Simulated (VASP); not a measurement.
## NbB2: single point with PBEsol

The system is NbB2.

```xyz
3
Lattice="3.1239 0.0000 0.0000 -1.5619 2.7054 0.0000 0.0000 0.0000 3.3267" Properties=species:S:1:pos:R:3 pbc="T T T"
Nb    0.0000    0.0000    0.0000
B     0.0000    1.8036    1.6634
B     1.5619    0.9018    1.6634
```

* Program: VASP 6.6.1
* Task: single point
* Functional: PBEsol
* Potentials or basis: VASP PAW PBE potentials, release 64 (Nb_sv, B)
* Cutoff: 520 eV
* k mesh: 18 × 18 × 14
* Occupations: gaussian, width 0.1 eV
* Spin: no spin polarisation
* Dipole correction: no
* Further INCAR settings: ALGO = Normal; EDIFF = 1e-06; NBANDS = 16

```json
{
 "Pressure": "-8.6 GPa",
 "Band gap on the k mesh": "zero (an odd number of electrons rules out a gap without spin polarisation)"
}
```

Stress tensor (GPa, compression positive):
```
-8.51  0.00  0.00
 0.00 -8.51  0.00
 0.00  0.00 -8.69
```

Levels at points of the mesh, in eV from the Fermi level:
| k point | band 6 | band 7 | band 8 | band 9 | band 10 | band 11 | band 12 | band 13 |
| --- | --- | --- | --- | --- | --- | --- | --- | --- |
| (0.00, 0.00, 0.00) | -4.29 | -4.29 | -4.24 | -3.11 | 1.19 | 1.19 | 3.09 | 3.09 |
| (0.50, 0.00, 0.00) | -9.77 | -5.11 | -4.41 | -4.22 | 0.29 | 1.72 | 2.45 | 3.05 |
| (0.00, 0.00, 0.50) | -8.55 | -1.96 | -1.96 | -1.80 | -1.80 | -1.18 | -1.18 | 0.66 |
| (0.50, 0.00, 0.50) | -8.12 | -6.19 | -5.74 | -3.45 | 2.10 | 2.83 | 3.44 | 4.94 |

It took 37 s on 1 thread of Intel(R) Xeon(R) 6975P-C (Granite Rapids) (shared host), peak memory 0.24 GiB.

Caveat: the cell stands under tension; the PAW data sets were made with another functional, which shifts forces and pressure a little.
